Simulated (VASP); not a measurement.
# SrMg (P-6m2) in VASP: further runs

SrMg is run at these levels: PBEsol; tasks: single point.

All numbers are computed with VASP 6.6.1; they aren't measurements. Logs are shortened: lines on timing, memory, paths and dates and some standing lists are left out, and cuts for length are marked.

## Step 1: The cell of the first run

It takes space group P-6m2 (No. 187, hexagonal). The conventional cell has a = 4.085 Å, b = 4.085 Å, c = 5.636 Å, α = 90.00°, β = 90.00°, γ = 120.00°. Within 4.8 Å of Sr (site symmetry -6m2) lie 6 Mg at 3.67 Å and 6 Sr at 4.09 Å. Mg (site symmetry -6m2) has 6 Sr at 3.67 Å and 6 Mg at 4.09 Å within 4.8 Å.

## Step 2: Single point, PBEsol

File INCAR:

```
SYSTEM = SrMg
PREC     = Accurate       ! precision mode
ENCUT    = 520            ! plane-wave cutoff, eV
EDIFF    = 1E-6           ! SCF threshold, eV
ISMEAR   = -1             ! smearing method
SIGMA    = 0.05           ! smearing width, eV
LREAL    = .False.        ! projectors in reciprocal space
LASPH    = .True.         ! aspherical terms in the spheres
NELM     = 80             ! most SCF steps
ALGO     = Normal         ! electronic algorithm
ISIF     = 2              ! what is computed and relaxed
LWAVE    = .False.        ! write WAVECAR
LCHARG   = .False.        ! write CHGCAR
GGA      = PS             ! functional
NBANDS   = 13             ! bands
```

File KPOINTS:

```
regular mesh
0
Gamma
  8 8 5
  0 0 0
```

File POSCAR:

```
SrMg
1.0
    4.0851607705      0.0000000000      0.0000000000
   -2.0425803852      3.5378529994      0.0000000000
    0.0000000000      0.0000000000      5.6355753180
Sr Mg
1 1
Direct
    0.0000000000      0.0000000000      0.0000000000
    0.6666666667      0.3333333333      0.5000000000
```

Potentials or basis: VASP PAW PBE potentials, release 64 (Sr_sv, Mg).

Launch:

```console
$ cat potpaw_PBE.64/Sr_sv/POTCAR potpaw_PBE.64/Mg/POTCAR > POTCAR
$ mpirun -np 1 vasp_std > vasp.out
```

OUTCAR:

```text
SYSTEM = SrMg
   PREC = Accurate
   ENCUT = 520
   EDIFF = 1E-6
   ISMEAR = -1
   LREAL = .False.
   LASPH = .True.
   NELM = 80
   ISIF = 2
   GGA = PS

 ion  position               nearest neighbor table
   1  0.000  0.000  0.000-   2 3.67   2 3.67   2 3.67   2 3.67   2 3.67   2 3.67
   2  0.667  0.333  0.500-   1 3.67   1 3.67   1 3.67   1 3.67   1 3.67   1 3.67

  LATTYP: Found a hexagonal cell.
 ALAT       =     4.0851607705
 C/A-ratio  =     1.3795235083

  Lattice vectors:

 A1 = (   4.0851607705,   0.0000000000,   0.0000000000)
 A2 = (  -2.0425803852,   3.5378529994,   0.0000000000)
 A3 = (   0.0000000000,   0.0000000000,   5.6355753180)

Analysis of symmetry for initial positions (statically):
=====================================================================
 Subroutine PRICEL returns:
 Original cell was already a primitive cell.

 Routine SETGRP: Setting up the symmetry group for a
 hexagonal supercell.

 Subroutine GETGRP returns: Found 12 space group operations
 (whereof 12 operations were pure point group operations)
 out of a pool of 24 trial point group operations.

The static configuration has the point symmetry D_3h.

Analysis of symmetry for dynamics (positions and initial velocities):
=====================================================================
 Subroutine PRICEL returns:
 Original cell was already a primitive cell.

 Routine SETGRP: Setting up the symmetry group for a
 hexagonal supercell.

 Subroutine GETGRP returns: Found 12 space group operations
 (whereof 12 operations were pure point group operations)
 out of a pool of 24 trial point group operations.

The dynamic configuration has the point symmetry D_3h.

 Subroutine INISYM returns: Found 12 space group operations
 (whereof 12 operations are pure point group operations),
 and found     1 'primitive' translations

----------------------------------------------------------------------------------------

                                     Primitive cell

  volume of cell :      81.4493

  direct lattice vectors                    reciprocal lattice vectors
     4.085160770  0.000000000  0.000000000     0.244788408  0.141328653  0.000000000
    -2.042580385  3.537852999  0.000000000     0.000000000  0.282657307  0.000000000
     0.000000000  0.000000000  5.635575318     0.000000000  0.000000000  0.177444173

  length of vectors
     4.085160770  4.085160765  5.635575318     0.282657306  0.282657307  0.177444173

[... 83 lines left out ...]
   NSW    =      0    number of steps for IOM
   IBRION =     -1    ionic relax: 0-MD 1-quasi-New 2-CG
   NFREE  =      0    steps in history (QN), initial steepest desc. (CG)
   ISIF   =      2    stress and relaxation
   ISYM   =      2    0-nonsym 1-usesym 2-fastsym
   POTIM  = 0.5000    time-step for ionic-motion
   TEBEG  =    0.0;   TEEND  =   0.0 temperature during run
   PSTRESS=    0.0 pullay stress
   NELECT =      12.0000    total number of electrons
   NUPDOWN=      -1.0000    fix difference up-down
   EMIN   =  10.00;   EMAX   =-10.00  energy-range for DOS
   EFERMI =   0.00;   METHOD = LEGACY
   ISMEAR =    -1;   SIGMA  =   0.05  broadening in eV -4-tet -1-fermi 0-gaus
   EFERMI_NEDOS =   21; number of points for ismear=-14 and -15
   IALGO  =     38    algorithm
   IMIX   =      4    mixing-type and parameters
     AMIX     =   0.40;   BMIX     =  1.00
     AMIX_MAG =   1.60;   BMIX_MAG =  1.00
  volume/ion in A,a.u.               =      40.72       274.82
  Fermi-wavevector in a.u.,A,eV,Ry     =   0.864648  1.633948 10.171944  0.747617
  Thomas-Fermi vector in A             =   1.982776
   LORBIT       =      0    0 simple, 1 ext, 2 COOP (PROOUT), +10 PAW based schemes
   GGA     = PS    functional components
   LHFCALC =     F    Hartree Fock is set to
   AEXX    =    0.0000 exact exchange contribution
   IVDW    =     0    specifies the selected vdW correction
   LEPSILON=     F    determine dielectric tensor
   LRPA    =     F    only Hartree local field effects (RPA)
 non-spin polarized calculation
  energy-cutoff  :      520.00
  volume of cell :       81.45
 maximum number of plane-waves:      2223
   NGX = 15   NGY = 15   NGZ = 21

 number of electron      12.0000000 magnetization

 Free energy of the ion-electron system (eV)
  ---------------------------------------------------
  ext. energy  EPLUGINS =         0.00000000
  ---------------------------------------------------
  free energy    TOTEN  =        -3.31160750 eV

  energy without entropy =       -3.29893258  energy(sigma->0) =       -3.30527004

 E-fermi :   1.5318     XC(G=0):  -7.6669

 val. band max:        1.4945516472   @ k =   0.2500   0.2500   0.2000
 cond. band min:       1.6208287717   @ k =   0.2500   0.2500   0.2000
 fundamental gap:      0.1262771246
 Fermi energy:         1.5318151594

 k-point     1 :       0.0000    0.0000    0.0000
  band No.  band energies     occupation
      1     -34.6978      2.00000
      2     -16.7348      2.00000
      3     -16.6010      2.00000
      4     -16.6010      2.00000
      5      -3.1443      2.00000
      6       1.0348      1.99990
      7       1.8980      0.00132
      8       4.0571      0.00000
      9       4.0571      0.00000
     10       5.7540      0.00000
     11       5.7540      0.00000
     12       7.1588      0.00000
     13       8.3177      0.00000
[... 354 lines left out ...]
  band No.  band energies     occupation
      1     -34.6828      2.00000
      2     -16.8077      2.00000
      3     -16.7085      2.00000
      4     -16.6494      2.00000
      5      -0.9075      2.00000
      6       0.5483      2.00000
      7       1.8158      0.00680
      8       2.4336      0.00000
      9       4.2063      0.00000
     10       4.3189      0.00000
     11       6.0982      0.00000
     12       6.1499      0.00000
     13       7.1374      0.00000

 [... further k-points ...]
[... 5 lines left out ...]
  --------------------------------------------------------------------------------------
  -------------------------------------------------------------------------------------
  Total       -0.4793328     -0.4793328     -0.5610389     -0.0000000      0.0000000      0.0000000
  in kB       -9.4288897     -9.4288897    -11.0361185     -0.0000000      0.0000000      0.0000000
  external PRESSURE =      -9.9646326 kB  Pullay stress =       0.0000000 kB

 VOLUME and BASIS-vectors are now :
 -----------------------------------------------------------------------------
  energy-cutoff  :      520.00
  volume of cell :       81.45
      direct lattice vectors                 reciprocal lattice vectors
     4.085160770  0.000000000  0.000000000     0.244788408  0.141328653  0.000000000
    -2.042580385  3.537852999  0.000000000     0.000000000  0.282657307  0.000000000
     0.000000000  0.000000000  5.635575318     0.000000000  0.000000000  0.177444173

 POSITION                                       TOTAL-FORCE (eV/Angst)
 -----------------------------------------------------------------------------------
      0.00000      0.00000      0.00000         0.000000     -0.000000      0.000000
      2.04258      1.17928      2.81779        -0.000000      0.000000      0.000000
 -----------------------------------------------------------------------------------
    total drift:                                0.000000     -0.000000     -0.000000

  FREE ENERGIE OF THE ION-ELECTRON SYSTEM (eV)
  ---------------------------------------------------
  free  energy   TOTEN  =        -3.3116075024 eV

  energy  without entropy=       -3.2989325751  energy(sigma->0) =       -3.30527004
```

OSZICAR:

```text
N       E                     dE             d eps       ncg     rms          rms(c)
DAV:   1     0.405791985677E+02    0.40579E+02   -0.49607E+03   780   0.756E+02
DAV:   2    -0.109941920828E+01   -0.41679E+02   -0.40322E+02   930   0.144E+02
DAV:   3    -0.331291048924E+01   -0.22135E+01   -0.21950E+01  1306   0.250E+01
DAV:   4    -0.336904855589E+01   -0.56138E-01   -0.56107E-01   965   0.402E+00
DAV:   5    -0.337097782887E+01   -0.19293E-02   -0.19292E-02  1201   0.536E-01    0.152E+01
DAV:   6    -0.332065681378E+01    0.50321E-01   -0.89745E-02   930   0.127E+00    0.786E+00
DAV:   7    -0.331294100843E+01    0.77158E-02   -0.46474E-02   956   0.124E+00    0.697E-01
DAV:   8    -0.331160586620E+01    0.13351E-02   -0.52013E-03   890   0.363E-01    0.193E-01
DAV:   9    -0.331160401484E+01    0.18514E-05   -0.41558E-04  1101   0.109E-01    0.544E-02
DAV:  10    -0.331160473606E+01   -0.72122E-06   -0.66813E-05  1016   0.359E-02    0.211E-02
DAV:  11    -0.331160770141E+01   -0.29654E-05   -0.33925E-06  1000   0.148E-02    0.148E-02
DAV:  12    -0.331160750238E+01    0.19903E-06   -0.25694E-07   625   0.381E-03
   1 F= -.33116075E+01 E0= -.33052700E+01  d E =-.126749E-01
```

It took 40 s on 1 thread of AMD EPYC 7R13 (Zen 3), shared host; peak memory 0.17 GiB.

What came out:

* Free energy: -3.3116 eV
* Pressure: -1.0 GPa
* Band gap on the k mesh: zero (band 6 reaches 1.88 eV, above the bottom of band 7 at 1.38 eV)

Caveat: the PAW data sets were made with another functional, which shifts forces and pressure a little.

## Step 3: Single point, PBEsol

This run uses another cell than the first one, of 41.72 Å³/atom, 1.024 times its volume.

File INCAR:

```
SYSTEM = SrMg
  PREC = Accurate
  ENCUT = 520
  EDIFF = 1E-6
  ISMEAR = -1
  SIGMA = 0.05
  LREAL = .False.
  LASPH = .True.
  NELM = 100
  ALGO = Normal
  ISIF = 2
  LWAVE = .False.
  LCHARG = .False.
  GGA = PS
  NBANDS = 13
```

File KPOINTS:

```
Automatic mesh
0
Gamma
  8 8 5
  0 0 0
```

File POSCAR:

```
SrMg
1.0
    4.1181070382      0.0000000000      0.0000000000
   -2.0590535191      3.5663853042      0.0000000000
    0.0000000000      0.0000000000      5.6810254689
Sr Mg
1 1
Direct
    0.0000000000      0.0000000000      0.0000000000
    0.6666666667      0.3333333333      0.5000000000
```

Potentials or basis: VASP PAW PBE potentials, release 64 (Sr_sv, Mg).

Launch:

```console
$ cat potpaw_PBE.64/Sr_sv/POTCAR potpaw_PBE.64/Mg/POTCAR > POTCAR
$ mpirun -np 1 vasp_std > vasp.out
```

Run time: 50 s. Hardware: 1 thread of AMD EPYC 7R13 (Zen 3), shared host; peak memory 0.18 GiB.

Results (log left out):

```
Free energy            : -3.2972 eV
Pressure               : -1.3 GPa
Band gap on the k mesh : zero (band 6 reaches 1.80 eV, above the bottom of band 7 at 1.29 eV)
```

Stress tensor (GPa, compression positive):
```
-1.23  0.00  0.00
 0.00 -1.23  0.00
 0.00  0.00 -1.50
```

Levels at points of the mesh, in eV from the Fermi level:
| k point | band 2 | band 3 | band 4 | band 5 | band 6 | band 7 | band 8 | band 9 | band 10 | band 11 |
| --- | --- | --- | --- | --- | --- | --- | --- | --- | --- | --- |
| (0.00, 0.00, 0.00) | -18.31 | -18.18 | -18.18 | -4.61 | -0.48 | 0.35 | 2.50 | 2.50 | 4.16 | 4.16 |
| (0.50, 0.00, 0.00) | -18.41 | -18.27 | -18.24 | -1.99 | -1.26 | 0.33 | 0.76 | 3.38 | 3.57 | 3.67 |

Caveat: the PAW data sets were made with another functional, which shifts forces and pressure a little.

[end of part 1 of 3]
